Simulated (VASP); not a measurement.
TiRe:

```
Ti Re
1.0
     3.11800    0.00000    0.00000
     0.00000    3.11800    0.00000
     0.00000    0.00000    3.11800
Ti Re
1 1
Direct
  0.50000 0.50000 0.50000
  0.00000 0.00000 0.00000
```

| Item | Value |
| --- | --- |
| Program | VASP 6.6.1 |
| Task | relaxation of cell and atoms |
| Functional | r2SCAN |
| Dispersion | D4 |
| Potentials or basis | VASP PAW PBE potentials, release 64 (Ti_sv, Re) |
| Cutoff | 600 eV |
| k mesh | 7 × 7 × 7 |
| Occupations | gaussian, width 0.15 eV |
| Spin | no spin polarisation |

At the start: pressure -4.1 GPa; volume 15.16 Å³/atom.

Q: How do energy, volume and symmetry change on relaxing?

A: Over 3 steps the energy falls by 3.3 meV/atom and the volume is 14.90 Å³/atom (-1.7 %); space group Pm-3m (No. 221, to 0.05 Å).

The path:
| step | energy change (eV) | largest force (eV/Å) | pressure (GPa) | volume (Å³) |
| --- | --- | --- | --- | --- |
| 1 | 0.0000 | 0.0000 | -4.08 | 30.31 |
| 2 | 0.0300 | 0.0000 | 10.57 | 28.65 |
| 3 | -0.0067 | 0.0000 | -0.05 | 29.81 |

Final structure:
```xyz
2
Lattice="3.1005 0.0000 0.0000 0.0000 3.1005 0.0000 0.0000 0.0000 3.1005" Properties=species:S:1:pos:R:3 pbc="T T T"
Ti    1.5503    1.5503    1.5503
Re    0.0000    0.0000    0.0000
```

Caveat: the PAW data sets were made with another functional, which shifts forces and pressure a little; pairwise dispersion overbinds metals, which lowers pressure and volume.

Timing: the r2SCAN+D4 cell relaxation behind this (2 atoms in its input) took 2.4 min (wall time) on one MPI rank of Intel Xeon Platinum 8488C (Sapphire Rapids). Command: `mpirun -np 1 vasp_std > vasp.out`. The host was shared, so the time is rough.
